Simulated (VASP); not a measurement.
# YAu (Pm-3m) in VASP: further runs

The runs below take YAu through single point, with LDA.

All numbers are computed with VASP 6.6.1; they aren't measurements. Logs are shortened: lines on timing, memory, paths and dates and some standing lists are left out, and cuts for length are marked.

## 1. The cell of the first run

It takes space group Pm-3m (No. 221, cubic). The conventional cell has a = 3.559 Å, b = 3.559 Å, c = 3.559 Å, α = 90.00°, β = 90.00°, γ = 90.00°. Y (site symmetry m-3m) has 8 Au at 3.08 Å and 6 Y at 3.56 Å within 4.1 Å. Within 4.1 Å of Au (site symmetry m-3m) lie 8 Y at 3.08 Å and 6 Au at 3.56 Å.

## 2. Single point, LDA, non-collinear spin, zero start, spin-orbit coupling

Contents of INCAR:

```
SYSTEM = YAu
  PREC = Accurate
  ENCUT = 520
  EDIFF = 1E-7
  ISMEAR = -1
  SIGMA = 0.05
  LREAL = .FALSE.
  LASPH = .TRUE.
  NELM = 150
  ALGO = Normal
  ISIF = 2
  LWAVE = .FALSE.
  LCHARG = .FALSE.
  MAGMOM = 0 0 0 0 0 0
  LORBIT = 11
  LSORBIT = .TRUE.
  GGA_COMPAT = .FALSE.
  LORBMOM = .TRUE.
  LMAXMIX = 4
  GGA = CA
  NBANDS = 34
```

Contents of KPOINTS:

```
regular mesh
0
G
  6 6 6
  0 0 0
```

Contents of POSCAR:

```
YAu
1.0
    3.5590000000      0.0000000000      0.0000000000
    0.0000000000      3.5590000000      0.0000000000
    0.0000000000      0.0000000000      3.5590000000
Y Au
1 1
Direct
    0.5000000000      0.5000000000      0.5000000000
    0.0000000000      0.0000000000      0.0000000000
```

Potentials or basis: VASP PAW LDA potentials, release 64 (Y_sv, Au).

On the command line:

```bash
> cat potpaw_LDA.64/Y_sv/POTCAR potpaw_LDA.64/Au/POTCAR > POTCAR
> mpirun -np 1 vasp_ncl > vasp.out
```

OUTCAR:

```text
SYSTEM = YAu
   PREC = Accurate
   ENCUT = 520
   EDIFF = 1E-7
   ISMEAR = -1
   LREAL = .FALSE.
   LASPH = .TRUE.
   NELM = 150
   ISIF = 2
   LORBIT = 11
   LSORBIT = .TRUE.
   GGA = CA

 ion  position               nearest neighbor table
   1  0.500  0.500  0.500-   2 3.08   2 3.08   2 3.08   2 3.08   2 3.08   2 3.08   2 3.08   2 3.08

   2  0.000  0.000  0.000-   1 3.08   1 3.08   1 3.08   1 3.08   1 3.08   1 3.08   1 3.08   1 3.08

  LATTYP: Found a simple cubic cell.
 ALAT       =     3.5590000000

  Lattice vectors:

 A1 = (   3.5590000000,   0.0000000000,   0.0000000000)
 A2 = (   0.0000000000,   3.5590000000,   0.0000000000)
 A3 = (   0.0000000000,   0.0000000000,   3.5590000000)

Analysis of symmetry for initial positions (statically):
=====================================================================
 Subroutine PRICEL returns:
 Original cell was already a primitive cell.

 Routine SETGRP: Setting up the symmetry group for a
 simple cubic supercell.

 Subroutine GETGRP returns: Found 48 space group operations
 (whereof 48 operations were pure point group operations)
 out of a pool of 48 trial point group operations.

The static configuration has the point symmetry O_h .

Analysis of symmetry for dynamics (positions and initial velocities):
=====================================================================
 Subroutine PRICEL returns:
 Original cell was already a primitive cell.

 Routine SETGRP: Setting up the symmetry group for a
 simple cubic supercell.

 Subroutine GETGRP returns: Found 48 space group operations
 (whereof 48 operations were pure point group operations)
 out of a pool of 48 trial point group operations.

The dynamic configuration has the point symmetry O_h .

Analysis of structural, dynamic, and magnetic symmetry:
=====================================================================
 Subroutine PRICEL returns:
 Original cell was already a primitive cell.

 Routine SETGRP: Setting up the symmetry group for a
 simple cubic supercell.

 Subroutine GETGRP returns: Found 48 space group operations
 (whereof 48 operations were pure point group operations)
 out of a pool of 48 trial point group operations.

The overall configuration has the point symmetry O_h .

 Subroutine INISYM returns: Found 48 space group operations
 (whereof 48 operations are pure point group operations),
 and found     1 'primitive' translations

----------------------------------------------------------------------------------------

                                     Primitive cell

  volume of cell :      45.0800

  direct lattice vectors                    reciprocal lattice vectors
     3.559000000  0.000000000  0.000000000     0.280977803  0.000000000  0.000000000
     0.000000000  3.559000000  0.000000000     0.000000000  0.280977803  0.000000000
     0.000000000  0.000000000  3.559000000     0.000000000  0.000000000  0.280977803

  length of vectors
     3.559000000  3.559000000  3.559000000     0.280977803  0.280977803  0.280977803

  position of ions in fractional coordinates (direct lattice)
     0.500000000  0.500000000  0.500000000
     0.000000000  0.000000000  0.000000000

  ion indices of the primitive-cell ions
   primitive index   ion index
                 1           1
                 2           2

----------------------------------------------------------------------------------------

[... 104 lines left out ...]

 number of electron      22.0000002 magnetization       0.0000000     -0.0000000     -0.0000000

 number of electron      22.0000002 magnetization      -0.0000000      0.0000000      0.0000000

 Free energy of the ion-electron system (eV)
  ---------------------------------------------------
  ext. energy  EPLUGINS =         0.00000000
  ---------------------------------------------------
  free energy    TOTEN  =       -13.52023455 eV

  energy without entropy =      -13.51284676  energy(sigma->0) =      -13.51654065

 E-fermi :   6.0346     XC(G=0): -11.3300

 val. band max:        5.9810702728   @ k =   0.3333   0.3333   0.3333
 cond. band min:       6.1162138677   @ k =   0.5000   0.5000   0.0000
 fundamental gap:      0.1351435949
 Fermi energy:         6.0345889026

 k-point     1 :       0.0000    0.0000    0.0000
  band No.  band energies     occupation
      1     -36.6101      1.00000
      2     -36.6101      1.00000
      3     -17.5482      1.00000
      4     -17.5482      1.00000
      5     -16.1050      1.00000
      6     -16.1050      1.00000
[... 729 lines left out ...]
     33      13.2542      0.00000
     34      13.2542      0.00000

------------------------ aborting loop because EDIFF is reached ----------------------------------------

  FORCE on cell =-STRESS in cart. coord.  units (eV):
  Direction    XX          YY          ZZ          XY          YZ          ZX
  --------------------------------------------------------------------------------------
  -------------------------------------------------------------------------------------
  Total       -1.0794679     -1.0794679     -1.0794679      0.0000000      0.0000000      0.0000000
  in kB      -38.3651019    -38.3651019    -38.3651019      0.0000000      0.0000000      0.0000000
  external PRESSURE =     -38.3651019 kB  Pullay stress =       0.0000000 kB

 VOLUME and BASIS-vectors are now :
 -----------------------------------------------------------------------------
  energy-cutoff  :      520.00
  volume of cell :       45.08
      direct lattice vectors                 reciprocal lattice vectors
     3.559000000  0.000000000  0.000000000     0.280977803  0.000000000  0.000000000
     0.000000000  3.559000000  0.000000000     0.000000000  0.280977803  0.000000000
     0.000000000  0.000000000  3.559000000     0.000000000  0.000000000  0.280977803

 POSITION                                       TOTAL-FORCE (eV/Angst)
 -----------------------------------------------------------------------------------
      1.77950      1.77950      1.77950         0.000000      0.000000      0.000000
      0.00000      0.00000      0.00000         0.000000      0.000000      0.000000
 -----------------------------------------------------------------------------------
    total drift:                                0.000000      0.000000      0.000000

  FREE ENERGIE OF THE ION-ELECTRON SYSTEM (eV)
  ---------------------------------------------------
  free  energy   TOTEN  =       -13.5202345456 eV

  energy  without entropy=      -13.5128467643  energy(sigma->0) =      -13.51654065

 orbital moment (x)

 # of ion     p       d       f       tot
 ------------------------------------------------
  1         0.000   0.000   0.000   0.000
  2         0.000   0.000   0.000   0.000
 ------------------------------------------------
            0.000   0.000   0.000   0.000

 orbital moment (y)

 # of ion     p       d       f       tot
 ------------------------------------------------
  1        -0.000   0.000  -0.000   0.000
  2        -0.000  -0.000   0.000  -0.000
 ------------------------------------------------
           -0.000  -0.000  -0.000  -0.000

 orbital moment (z)

 # of ion     p       d       f       tot
 ------------------------------------------------
  1         0.000   0.000   0.000   0.000
  2         0.000  -0.000   0.000  -0.000
 ------------------------------------------------
            0.000  -0.000   0.000  -0.000

 Spin-Orbit-Coupling matrix elements

 Ion:    1  E_soc:     -0.0990785
 l=   1
     0.0000000    -0.0166949    -0.0166949
    -0.0166949     0.0000000    -0.0166949
    -0.0166949    -0.0166949     0.0000000
 l=   2
     0.0000000     0.0000390     0.0000000     0.0000390     0.0001429
     0.0000390     0.0000000     0.0001071     0.0000390     0.0000357
     0.0000000     0.0001071     0.0000000     0.0001071     0.0000000
     0.0000390     0.0000390     0.0001071     0.0000000     0.0000357
     0.0001429     0.0000357     0.0000000     0.0000357     0.0000000
 l=   3
     0.0000000    -0.0000000     0.0000000     0.0000000     0.0000000     0.0000000    -0.0000001
    -0.0000000     0.0000000    -0.0000000     0.0000000    -0.0000000    -0.0000000    -0.0000000
     0.0000000    -0.0000000     0.0000000    -0.0000000     0.0000000    -0.0000000     0.0000000
     0.0000000     0.0000000    -0.0000000     0.0000000    -0.0000000     0.0000000     0.0000000
     0.0000000    -0.0000000     0.0000000    -0.0000000     0.0000000    -0.0000000     0.0000000
     0.0000000    -0.0000000    -0.0000000     0.0000000    -0.0000000     0.0000000     0.0000000
    -0.0000001    -0.0000000     0.0000000     0.0000000     0.0000000     0.0000000     0.0000000

 Ion:    2  E_soc:     -0.6683893
 l=   1
     0.0000000    -0.0434675    -0.0434675
    -0.0434675     0.0000000    -0.0434675
    -0.0434675    -0.0434675     0.0000000
 l=   2
     0.0000000    -0.0137135     0.0000000    -0.0137135    -0.0542172
    -0.0137135     0.0000000    -0.0406629    -0.0137135    -0.0135543
     0.0000000    -0.0406629     0.0000000    -0.0406629     0.0000000
    -0.0137135    -0.0137135    -0.0406629     0.0000000    -0.0135543
    -0.0542172    -0.0135543     0.0000000    -0.0135543     0.0000000
 l=   3
     0.0000000     0.0000000     0.0000000     0.0000000     0.0000000     0.0000000     0.0000000
     0.0000000     0.0000000     0.0000000     0.0000000     0.0000000     0.0000000     0.0000000
     0.0000000     0.0000000     0.0000000     0.0000000     0.0000000     0.0000000     0.0000000
     0.0000000     0.0000000     0.0000000     0.0000000     0.0000000     0.0000000     0.0000000
     0.0000000     0.0000000     0.0000000     0.0000000     0.0000000     0.0000000     0.0000000
     0.0000000     0.0000000     0.0000000     0.0000000     0.0000000     0.0000000     0.0000000
     0.0000000     0.0000000     0.0000000     0.0000000     0.0000000     0.0000000     0.0000000

 total charge

# of ion       s       p       d       f       tot
--------------------------------------------------
    1        2.254   6.355   0.913   0.036   9.558
    2        0.763   0.382   8.606   0.000   9.751
--------------------------------------------------
tot          3.017   6.737   9.519   0.036  19.309

 magnetization (x)

# of ion       s       p       d       f       tot
--------------------------------------------------
    1        0.000   0.000   0.000  -0.000   0.000
    2        0.000   0.000  -0.000   0.000  -0.000
--------------------------------------------------
tot          0.000   0.000   0.000  -0.000   0.000

 magnetization (y)

# of ion       s       p       d       f       tot
--------------------------------------------------
    1       -0.000   0.000   0.000  -0.000  -0.000
    2        0.000  -0.000  -0.000   0.000  -0.000
--------------------------------------------------
tot         -0.000  -0.000  -0.000  -0.000  -0.000

 magnetization (z)

# of ion       s       p       d       f       tot
--------------------------------------------------
    1        0.000   0.000  -0.000  -0.000  -0.000
    2        0.000   0.000  -0.000   0.000  -0.000
--------------------------------------------------
tot          0.000   0.000  -0.000  -0.000  -0.000
```

It took 46 s on 1 thread of AMD EPYC 7R43 (Zen 3), shared host; peak memory 0.2 GiB.

Results:

```yaml
Free_energy: -13.5202 eV
Pressure: -3.8 GPa
Net_moment: 0.00 μB per cell
Valence_electrons_inside_the_program's_atomic_spheres: Y 9.56; Au 9.75
```

Moments on the atoms (μB; x, y, z):
```
Y   0.00 0.00 0.00
Au  0.00 0.00 0.00
```

## 3. Single point, LDA, non-collinear spin, zero start, spin-orbit coupling

Contents of INCAR:

```
PREC = Accurate
ENCUT = 520
EDIFF = 1E-7
ISMEAR = -1
SIGMA = 0.05
LREAL = F
LASPH = T
NELM = 150
ALGO = Normal
ISIF = 2
LWAVE = F
LCHARG = F
LNONCOLLINEAR = T
MAGMOM = 0 0 0 0 0 0
LORBIT = 11
LSORBIT = T
GGA_COMPAT = F
LORBMOM = T
LMAXMIX = 4
GGA = CA
NBANDS = 34
```

Contents of KPOINTS:

```
Automatic mesh
0
Gamma
  6 6 6
```

POSCAR is that of step 2.

Potentials or basis: VASP PAW LDA potentials, release 64 (Y_sv, Au).

On the command line:

```bash
> cat potpaw_LDA.64/Y_sv/POTCAR potpaw_LDA.64/Au/POTCAR > POTCAR
> mpirun -np 1 vasp_ncl > vasp.out
```

OUTCAR:

```text
PREC = Accurate
   ENCUT = 520
   EDIFF = 1E-7
   ISMEAR = -1
   LREAL = F
   LASPH = T
   NELM = 150
   ISIF = 2
   LNONCOLLINEAR = T
   LORBIT = 11
   LSORBIT = T
   GGA = CA

 ion  position               nearest neighbor table
   1  0.500  0.500  0.500-   2 3.08   2 3.08   2 3.08   2 3.08   2 3.08   2 3.08   2 3.08   2 3.08

   2  0.000  0.000  0.000-   1 3.08   1 3.08   1 3.08   1 3.08   1 3.08   1 3.08   1 3.08   1 3.08

  LATTYP: Found a simple cubic cell.
 ALAT       =     3.5590000000

  Lattice vectors:

 A1 = (   3.5590000000,   0.0000000000,   0.0000000000)
 A2 = (   0.0000000000,   3.5590000000,   0.0000000000)
 A3 = (   0.0000000000,   0.0000000000,   3.5590000000)

Analysis of symmetry for initial positions (statically):
=====================================================================
 Subroutine PRICEL returns:
 Original cell was already a primitive cell.

 Routine SETGRP: Setting up the symmetry group for a
 simple cubic supercell.

 Subroutine GETGRP returns: Found 48 space group operations
 (whereof 48 operations were pure point group operations)
 out of a pool of 48 trial point group operations.

The static configuration has the point symmetry O_h .

Analysis of symmetry for dynamics (positions and initial velocities):
=====================================================================
 Subroutine PRICEL returns:
 Original cell was already a primitive cell.

 Routine SETGRP: Setting up the symmetry group for a
 simple cubic supercell.

 Subroutine GETGRP returns: Found 48 space group operations
 (whereof 48 operations were pure point group operations)
 out of a pool of 48 trial point group operations.

The dynamic configuration has the point symmetry O_h .

[... 952 lines left out ...]
  1        -0.000   0.000  -0.000   0.000
  2        -0.000  -0.000   0.000  -0.000
 ------------------------------------------------
           -0.000  -0.000  -0.000  -0.000

 orbital moment (z)

 # of ion     p       d       f       tot
 ------------------------------------------------
  1         0.000   0.000   0.000   0.000
  2         0.000  -0.000   0.000  -0.000
 ------------------------------------------------
            0.000  -0.000   0.000  -0.000

 Spin-Orbit-Coupling matrix elements

 Ion:    1  E_soc:     -0.0990785
 l=   1
     0.0000000    -0.0166949    -0.0166949
    -0.0166949     0.0000000    -0.0166949
    -0.0166949    -0.0166949     0.0000000
 l=   2
     0.0000000     0.0000390     0.0000000     0.0000390     0.0001429
     0.0000390     0.0000000     0.0001071     0.0000390     0.0000357
     0.0000000     0.0001071     0.0000000     0.0001071     0.0000000
     0.0000390     0.0000390     0.0001071     0.0000000     0.0000357
     0.0001429     0.0000357     0.0000000     0.0000357     0.0000000
 l=   3
     0.0000000    -0.0000000     0.0000000     0.0000000     0.0000000     0.0000000    -0.0000001
    -0.0000000     0.0000000    -0.0000000     0.0000000    -0.0000000    -0.0000000    -0.0000000
     0.0000000    -0.0000000     0.0000000    -0.0000000     0.0000000    -0.0000000     0.0000000
     0.0000000     0.0000000    -0.0000000     0.0000000    -0.0000000     0.0000000     0.0000000
     0.0000000    -0.0000000     0.0000000    -0.0000000     0.0000000    -0.0000000     0.0000000
     0.0000000    -0.0000000    -0.0000000     0.0000000    -0.0000000     0.0000000     0.0000000
    -0.0000001    -0.0000000     0.0000000     0.0000000     0.0000000     0.0000000     0.0000000

 Ion:    2  E_soc:     -0.6683893
 l=   1
     0.0000000    -0.0434675    -0.0434675
    -0.0434675     0.0000000    -0.0434675
    -0.0434675    -0.0434675     0.0000000
 l=   2
     0.0000000    -0.0137135     0.0000000    -0.0137135    -0.0542172
    -0.0137135     0.0000000    -0.0406629    -0.0137135    -0.0135543
     0.0000000    -0.0406629     0.0000000    -0.0406629     0.0000000
    -0.0137135    -0.0137135    -0.0406629     0.0000000    -0.0135543
    -0.0542172    -0.0135543     0.0000000    -0.0135543     0.0000000
 l=   3
     0.0000000     0.0000000     0.0000000     0.0000000     0.0000000     0.0000000     0.0000000
     0.0000000     0.0000000     0.0000000     0.0000000     0.0000000     0.0000000     0.0000000
     0.0000000     0.0000000     0.0000000     0.0000000     0.0000000     0.0000000     0.0000000
     0.0000000     0.0000000     0.0000000     0.0000000     0.0000000     0.0000000     0.0000000
     0.0000000     0.0000000     0.0000000     0.0000000     0.0000000     0.0000000     0.0000000
     0.0000000     0.0000000     0.0000000     0.0000000     0.0000000     0.0000000     0.0000000
     0.0000000     0.0000000     0.0000000     0.0000000     0.0000000     0.0000000     0.0000000

 total charge

# of ion       s       p       d       f       tot
--------------------------------------------------
    1        2.254   6.355   0.913   0.036   9.558
    2        0.763   0.382   8.606   0.000   9.751
--------------------------------------------------
tot          3.017   6.737   9.519   0.036  19.309

 magnetization (x)

# of ion       s       p       d       f       tot
--------------------------------------------------
    1        0.000   0.000   0.000  -0.000   0.000
    2        0.000   0.000  -0.000   0.000  -0.000
--------------------------------------------------
tot          0.000   0.000   0.000  -0.000   0.000

 magnetization (y)

# of ion       s       p       d       f       tot
--------------------------------------------------
    1       -0.000   0.000   0.000  -0.000  -0.000
    2        0.000  -0.000  -0.000   0.000  -0.000
--------------------------------------------------
tot         -0.000  -0.000  -0.000  -0.000  -0.000

 magnetization (z)

# of ion       s       p       d       f       tot
--------------------------------------------------
    1        0.000   0.000  -0.000  -0.000  -0.000
    2        0.000   0.000  -0.000   0.000  -0.000
--------------------------------------------------
tot          0.000   0.000  -0.000  -0.000  -0.000
```

OSZICAR:

```text
N       E                     dE             d eps       ncg     rms          rms(c)
DAV:   1     0.125119428574E+03    0.12512E+03   -0.10861E+04  1384   0.126E+03
DAV:   2    -0.652111522769E+01   -0.13164E+03   -0.12507E+03  1548   0.311E+02
DAV:   3    -0.140306940641E+02   -0.75096E+01   -0.73610E+01  2086   0.533E+01
DAV:   4    -0.144140914068E+02   -0.38340E+00   -0.38181E+00  1788   0.106E+01
DAV:   5    -0.144212724298E+02   -0.71810E-02   -0.71790E-02  1760   0.135E+00    0.338E+01
DAV:   6    -0.136819475131E+02    0.73932E+00   -0.20226E+00  1412   0.109E+01    0.186E+01
DAV:   7    -0.135295558771E+02    0.15239E+00   -0.37021E-01  1592   0.417E+00    0.824E+00
DAV:   8    -0.135251446690E+02    0.44112E-02   -0.10619E-01  1702   0.228E+00    0.218E+00
DAV:   9    -0.135222126818E+02    0.29320E-02   -0.62639E-03  1498   0.638E-01    0.620E-01
DAV:  10    -0.135202477700E+02    0.19649E-02   -0.10598E-02  1484   0.792E-01    0.182E-01
DAV:  11    -0.135202322496E+02    0.15520E-04   -0.65635E-04  1568   0.164E-01    0.616E-02
DAV:  12    -0.135202348650E+02   -0.26154E-05   -0.14769E-05  1650   0.299E-02    0.341E-02
DAV:  13    -0.135202345108E+02    0.35420E-06   -0.22126E-06  1598   0.117E-02    0.879E-03
DAV:  14    -0.135202345456E+02   -0.34831E-07   -0.73005E-07  1714   0.615E-03
   1 F= -.13520235E+02 E0= -.13516541E+02  d E =-.738778E-02  mag=     0.0000    -0.0000    -0.0000
```

Run time: 56 s. Hardware: 1 thread of AMD EPYC 7R43 (Zen 3), shared host; peak memory 0.2 GiB.

What came out:

```yaml
Free_energy: -13.5202 eV
Pressure: -3.8 GPa
Net_moment: 0.00 μB per cell
Valence_electrons_inside_the_program's_atomic_spheres: Y 9.56; Au 9.75
```

Moments on the atoms (μB; x, y, z):
```
Y   0.00 0.00 0.00
Au  0.00 0.00 0.00
```
